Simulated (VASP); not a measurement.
Crystal: LiCe3.

```xyz
4
Lattice="4.7379 0.0000 0.0000 0.0000 4.7379 0.0000 0.0000 0.0000 4.7379" Properties=species:S:1:pos:R:3 pbc="T T T"
Ce    2.3689    0.0000    2.3689
Ce    0.0000    2.3689    2.3689
Ce    2.3689    2.3689    0.0000
Li    0.0000    0.0000    0.0000
```

The cell comes from a database or a generator and needn't be the stable form of this composition.

```yaml
Program: VASP 6.6.1
Task: relaxation of cell and atoms
Functional: r2SCAN
Potentials_or_basis: VASP PAW PBE potentials, release 64 (Ce, Li_sv)
Cutoff: 600 eV
k_mesh: 6 × 6 × 6
Occupations: methfessel-paxton, width 0.1 eV
Spin: collinear spin, ferromagnetic start
Starting_moments: "[1.0, 1.0, 1.0, 0.0] μB"
```

At the start: pressure 1.9 GPa; volume 26.59 Å³/atom.

**Question.** How do energy, volume and symmetry change on relaxing?

**Answer.** Over 3 steps the energy falls by 11.4 meV/atom and the volume is 28.67 Å³/atom (+7.8 %); space group Pm-3m (No. 221, to 0.05 Å); moment 4.54 μB per cell.

Step by step:
| step | energy change (eV) | largest force (eV/Å) | pressure (GPa) | volume (Å³) |
| --- | --- | --- | --- | --- |
| 1 | 0.0000 | 0.0000 | 1.86 | 106.35 |
| 2 | -0.0383 | 0.0000 | 0.70 | 111.18 |
| 3 | -0.0457 | 0.0000 | 0.00 | 114.67 |

Final structure:
```xyz
4
Lattice="4.8583 0.0000 0.0000 0.0000 4.8583 0.0000 0.0000 0.0000 4.8583" Properties=species:S:1:pos:R:3 pbc="T T T"
Ce    2.4292    0.0000    2.4292
Ce    0.0000    2.4292    2.4292
Ce    2.4292    2.4292    0.0000
Li    0.0000    0.0000    0.0000
```

Caveat: the cutoff is under 1.25 times the usual one of these potentials, so pressure, stress and relaxed cells hold a basis-set (Pulay) error; the magnetic or orbital state may not be the lowest; the PAW data sets were made with another functional, which shifts forces and pressure a little; without U or exact exchange the f levels are misplaced, which can close gaps and shift moments and volumes.

Cost: the r2SCAN cell relaxation behind this (4 atoms in its input) took 44 min of wall time on one MPI rank of Intel Xeon Platinum 8375C (Ice Lake). The command was `mpirun -np 1 vasp_std > vasp.out`. The host was shared, so the time is rough.
